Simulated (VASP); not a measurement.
## VASP 6.6.1, PBE single-point calculation, FeSe2 (database structure)

INCAR

```
EDIFF = 1E-7
SIGMA = 0.02
ISMEAR = -1
LREAL = .FALSE.
PREC = Accurate
LWAVE = .FALSE.
ENCUT = 520
GGA = PE
NSW = 0
LASPH = .TRUE.
LCHARG = .TRUE.
LELF = .TRUE.
NBANDS = 29
NELM = 120
IBRION = -1
ISIF = 2
```

KPOINTS

```
KPOINTS created by Atomic Simulation Environment
0
Gamma
6 4 8
0 0 0
```

KPOINTS_OPT

```
special points
10
Reciprocal
0.0000000000 0.0000000000 0.0000000000 1
0.5000000000 0.0000000000 0.0000000000 1
0.5000000000 0.5000000000 0.0000000000 1
0.0000000000 0.5000000000 0.0000000000 1
0.0000000000 0.0000000000 0.5000000000 1
0.5000000000 0.0000000000 0.5000000000 1
0.5000000000 0.5000000000 0.5000000000 1
0.0000000000 0.5000000000 0.5000000000 1
0.0000000000 -0.5000000000 0.3750000000 1
0.3697920000 0.0000000000 0.0000000000 1
```

POSCAR

```
Fe Se
 1.0000000000000000
     4.7825602287261209    0.0000000000000000    0.0000000000000000
     0.0000000000000000    5.7593477563077293   -0.0000000000000000
     0.0000000000000000   -0.0000000000000000    3.5829412599907013
 Fe  Se
   2   4
Cartesian
 -0.0000000000000000 -0.0000000000000000  0.0000000000000000
  2.3912801143630604  2.8796738781538647  1.7914706299953507
  1.0205972317711798  2.1294321667649774 -0.0000000000000000
  3.7619629969549404  3.6299155895427520 -0.0000000000000000
  3.4118773461342404  0.7502417113888870  1.7914706299953507
  1.3706828825918804  5.0091060449188429  1.7914706299953507
```

VASP ran with the recommended PBE PAW datasets (40 valence electrons in the cell).

Command

```
mpirun -np 1 vasp_std
```

OSZICAR

```
N       E                     dE             d eps       ncg     rms          rms(c)
DAV:   1     0.319977610436E+03    0.31998E+03   -0.17065E+04  3488   0.136E+03
DAV:   2     0.108948362851E+00   -0.31987E+03   -0.30570E+03  3510   0.321E+02
DAV:   3    -0.334988856609E+02   -0.33608E+02   -0.31561E+02  4483   0.113E+02
DAV:   4    -0.349693938317E+02   -0.14705E+01   -0.14566E+01  4263   0.242E+01
DAV:   5    -0.350056189238E+02   -0.36225E-01   -0.36192E-01  4313   0.370E+00    0.189E+01
DAV:   6    -0.441380626748E+02   -0.91324E+01   -0.44203E+01  4596   0.102E+02    0.333E+01
DAV:   7    -0.324554949268E+02    0.11683E+02   -0.29282E+01  4112   0.101E+02    0.512E+00
DAV:   8    -0.327286901879E+02   -0.27320E+00   -0.41843E+00  3890   0.877E+00    0.363E+00
DAV:   9    -0.326388710096E+02    0.89819E-01   -0.25876E-01  4638   0.720E+00    0.856E-01
DAV:  10    -0.326393293906E+02   -0.45838E-03   -0.35121E-02  3908   0.959E-01    0.245E-01
DAV:  11    -0.326394451904E+02   -0.11580E-03   -0.94857E-04  4525   0.250E-01    0.153E-01
DAV:  12    -0.326393374378E+02    0.10775E-03   -0.24146E-04  5384   0.142E-01    0.553E-02
DAV:  13    -0.326393421573E+02   -0.47195E-05   -0.69388E-05  5211   0.569E-02    0.142E-02
DAV:  14    -0.326393439991E+02   -0.18418E-05   -0.55384E-06  5161   0.214E-02    0.376E-03
DAV:  15    -0.326393437886E+02    0.21046E-06   -0.38660E-07  3788   0.729E-03    0.125E-03
DAV:  16    -0.326393438828E+02   -0.94236E-07   -0.76830E-08  2400   0.215E-03
   1 F= -.32639344E+02 E0= -.32639343E+02  d E =-.173824E-05
       N       E                     dE             ncg
DAV:   1     0.836844255993E+04   -0.54422E+04      580
DAV:   2     0.522629579537E+04   -0.31421E+04      595
DAV:   3     0.489829489941E+04   -0.32800E+03      734
DAV:   4     0.488528666129E+04   -0.13008E+02      675
DAV:   5     0.488501480949E+04   -0.27185E+00      733
DAV:   6     0.488500725533E+04   -0.75542E-02      683
DAV:   7     0.488500694951E+04   -0.30582E-03      751
DAV:   8     0.488500694158E+04   -0.79379E-05      686
DAV:   9     0.488500694127E+04   -0.30563E-06      583
DAV:  10     0.488500694125E+04   -0.17586E-07      459
```

From OUTCAR

```
k-points           NKPTS =     60   k-points in BZ     NKDIM =     60   number of bands    NBANDS=     29

   NELECT =      40.0000    total number of electrons

   dimension x,y,z NGX =    36 NGY =   48 NGZ =   28
   dimension x,y,z NGXF=    72 NGYF=   96 NGZF=   56

  energy-cutoff  :      520.00
  volume of cell :       98.69
      direct lattice vectors                 reciprocal lattice vectors
     4.782560229  0.000000000  0.000000000     0.209093028  0.000000000  0.000000000
     0.000000000  5.759347756  0.000000000     0.000000000  0.173630772  0.000000000
     0.000000000  0.000000000  3.582941260     0.000000000  0.000000000  0.279100305

 k-points in reciprocal lattice and weights: KPOINTS created by Atomic Simulation Env
   0.00000000  0.00000000  0.00000000       0.005
   0.16666667  0.00000000  0.00000000       0.010
   0.33333333  0.00000000  0.00000000       0.010
   0.50000000  0.00000000  0.00000000       0.005
   0.00000000  0.25000000  0.00000000       0.010
   0.16666667  0.25000000  0.00000000       0.021
   0.33333333  0.25000000  0.00000000       0.021
   0.50000000  0.25000000  0.00000000       0.010
   ...

 E-fermi :   6.3689

 k-point     1 :       0.0000    0.0000    0.0000
  band No.  band energies     occupation
      1     -10.0288      2.00000
      2      -7.7992      2.00000
      3      -6.6792      2.00000
      4      -6.1184      2.00000
      5      -0.9324      2.00000
      6       0.3398      2.00000
      7       1.3926      2.00000
      8       1.5364      2.00000
      9       2.5583      2.00000
     10       2.7380      2.00000
     11       2.8615      2.00000
     12       3.0333      2.00000
     13       3.1301      2.00000
     14       4.9024      2.00000
     15       5.1394      2.00000
     16       5.2984      2.00000
     17       5.3353      2.00000
     18       5.3430      2.00000
     19       5.3623      2.00000
     20       5.7213      2.00000
     21       7.0359      0.00000
     22       7.3726      0.00000
     23       8.7967      0.00000
     24       8.9290      0.00000
     25       9.2376      0.00000
     26       9.4266      0.00000
     27      11.0812      0.00000
     28      11.4022      0.00000
     29      13.0399      0.00000

 k-point     2 :       0.1667    0.0000    0.0000
  band No.  band energies     occupation
      1      -9.8790      2.00000
      2      -7.7859      2.00000
      3      -6.6959      2.00000
      4      -6.5131      2.00000
      5      -0.2586      2.00000
      6      -0.0024      2.00000
      7       0.2049      2.00000
      8       2.3925      2.00000
      9       2.4481      2.00000
     10       2.8917      2.00000
     11       3.1935      2.00000
     12       3.3042      2.00000
     13       3.3358      2.00000
     14       5.0502      2.00000
     15       5.0565      2.00000
     16       5.2219      2.00000
     17       5.2389      2.00000
     18       5.3596      2.00000
     19       5.5949      2.00000
     20       5.7875      2.00000
     21       7.1459      0.00000
     22       7.5698      0.00000
     23       8.1973      0.00000
     24       8.7121      0.00000
     25       8.8146      0.00000
     26       9.4033      0.00000
     27      11.0432      0.00000
     28      11.6941      0.00000
     29      12.1065      0.00000

 k-point     3 :       0.3333    0.0000    0.0000
  band No.  band energies     occupation
      1      -9.4407      2.00000
      2      -8.0319      2.00000
      3      -6.9905      2.00000
      4      -6.7718      2.00000
      5      -0.6202      2.00000
      6      -0.5749      2.00000
      7       1.2721      2.00000
      8       2.3044      2.00000
      9       2.6125      2.00000
     10       2.7741      2.00000
     11       3.3890      2.00000
     12       3.7416      2.00000
     13       4.4882      2.00000
     14       4.6986      2.00000
     15       4.7389      2.00000
     16       5.2953      2.00000
     17       5.4137      2.00000
     18       5.4240      2.00000
     19       5.5396      2.00000
     20       6.2003      1.99956
     21       7.4959      0.00000
     22       7.5146      0.00000
     23       7.9535      0.00000
     24       7.9627      0.00000
     25       8.4731      0.00000
     26       9.2574      0.00000
     27      11.1196      0.00000
     28      11.3290      0.00000
     29      12.1672      0.00000

 k-point     4 :       0.5000    0.0000    0.0000
  band No.  band energies     occupation
      1      -8.7616      2.00000
      2      -8.7616      2.00000
      3      -6.9249      2.00000
      4      -6.9249      2.00000
      5      -0.8632      2.00000
      6      -0.8632      2.00000
      7       2.3868      2.00000
      8       2.3868      2.00000
      9       2.8630      2.00000
     10       2.8630      2.00000
     11       3.3635      2.00000
     12       3.3635      2.00000
     13       4.2957      2.00000
     14       4.2957      2.00000
     15       5.1778      2.00000
     16       5.1778      2.00000
     17       5.4332      2.00000
     18       5.4332      2.00000
     19       6.0007      2.00000
     20       6.0007      2.00000
     21       7.5881      0.00000
     22       7.5881      0.00000
     23       8.0063      0.00000
     24       8.0063      0.00000
     25       8.6446      0.00000
     26       8.6446      0.00000
     27      11.3171      0.00000
     28      11.3171      0.00000
     29      12.7106      0.00000

 k-point     5 :       0.0000    0.2500    0.0000
  band No.  band energies     occupation
      1      -9.8142      2.00000
      2      -8.3666      2.00000
      3      -6.3755      2.00000
      4      -6.1061      2.00000
      5      -0.7568      2.00000
      6       0.7780      2.00000
      7       0.8058      2.00000
      8       1.8604      2.00000
      9       2.0072      2.00000
     10       2.5869      2.00000
     11       2.8062      2.00000
     12       3.2150      2.00000
     13       4.0499      2.00000
     14       4.4283      2.00000
     15       5.0678      2.00000
     16       5.0993      2.00000
     17       5.2929      2.00000
     18       5.5036      2.00000
     19       5.5461      2.00000
     20       5.8115      2.00000
     21       6.9525      0.00000
     22       7.0314      0.00000
     23       8.5703      0.00000
     24       8.6853      0.00000
     25       8.8357      0.00000
     26       9.1426      0.00000
     27      11.3436      0.00000
     28      12.5633      0.00000
     29      13.3842      0.00000

 k-point     6 :       0.1667    0.2500    0.0000
  band No.  band energies     occupation
      1      -9.6682      2.00000
      2      -8.2778      2.00000
      3      -6.6149      2.00000
      4      -6.3860      2.00000
      5      -0.2939      2.00000
      6      -0.0180      2.00000
      7       0.9141      2.00000
      8       2.3496      2.00000
      9       2.4398      2.00000
     10       2.5806      2.00000
     11       2.7546      2.00000
     12       3.4353      2.00000
     13       3.7608      2.00000
     14       4.6072      2.00000
     15       5.0533      2.00000
     16       5.2566      2.00000
     17       5.2856      2.00000
     18       5.3737      2.00000
     19       5.4142      2.00000
     20       5.9439      2.00000
     21       7.0653      0.00000
     22       7.3081      0.00000
     23       8.4228      0.00000
     24       8.5873      0.00000
     25       8.6722      0.00000
     26       8.8420      0.00000
     27      11.4079      0.00000
     28      12.2805      0.00000
     29      12.9790      0.00000

 k-point     7 :       0.3333    0.2500    0.0000
  band No.  band energies     occupation
      1      -9.2441      2.00000
      2      -8.1508      2.00000
      3      -7.2529      2.00000
      4      -6.7747      2.00000
      5      -0.5230      2.00000
      6       0.1385      2.00000
      7       1.0740      2.00000
      8       2.3298      2.00000
      9       2.5378      2.00000
     10       3.0078      2.00000
     11       3.1780      2.00000
     12       3.8940      2.00000
     13       3.9494      2.00000
     14       4.8258      2.00000
     15       4.8967      2.00000
     16       5.1545      2.00000
     17       5.2342      2.00000
     18       5.2936      2.00000
     19       5.4019      2.00000
     20       6.0292      2.00000
     21       7.0835      0.00000
     22       7.9830      0.00000
     23       8.0495      0.00000
     24       8.0774      0.00000
     25       8.4294      0.00000
     26       8.8152      0.00000
     27      11.1636      0.00000
     28      11.7312      0.00000
     29      13.0128      0.00000

 ...

  Total        1.1414420      1.0632542      0.7418202      0.0000000      0.0000000      0.0000000
  in kB       18.5306640     17.2613293     12.0430304      0.0000000      0.0000000      0.0000000
  external PRESSURE =      15.9450079 kB  Pullay stress =       0.0000000 kB

 POSITION                                       TOTAL-FORCE (eV/Angst)
 -----------------------------------------------------------------------------------
      0.00000      0.00000      0.00000         0.000000      0.000000      0.000000
      2.39128      2.87967      1.79147         0.000000      0.000000      0.000000
      1.02060      2.12943      0.00000         0.234709     -0.131338     -0.000000
      3.76196      3.62992      0.00000        -0.234709      0.131338      0.000000
      3.41188      0.75024      1.79147         0.234709      0.131338     -0.000000
      1.37068      5.00911      1.79147        -0.234709     -0.131338      0.000000
 -----------------------------------------------------------------------------------
    total drift:                                0.000000      0.000000      0.000000

  FREE ENERGIE OF THE ION-ELECTRON SYSTEM (eV)
  ---------------------------------------------------
  free  energy   TOTEN  =       -32.6393438828 eV

  energy  without entropy=      -32.6393421446  energy(sigma->0) =      -32.63934301
```

```
gap between bands v and c : 0.32 eV
least direct gap          : 0.85 eV
pressure                  : 1.6 GPa
largest force             : 0.27 eV/Å
```

Band v is the last that the valence electrons fill when counted band by band, and c is the next.

The run took about 2.3 min on one core of a shared host (Intel Xeon Platinum 8488C) and held 0.37 GiB at most.
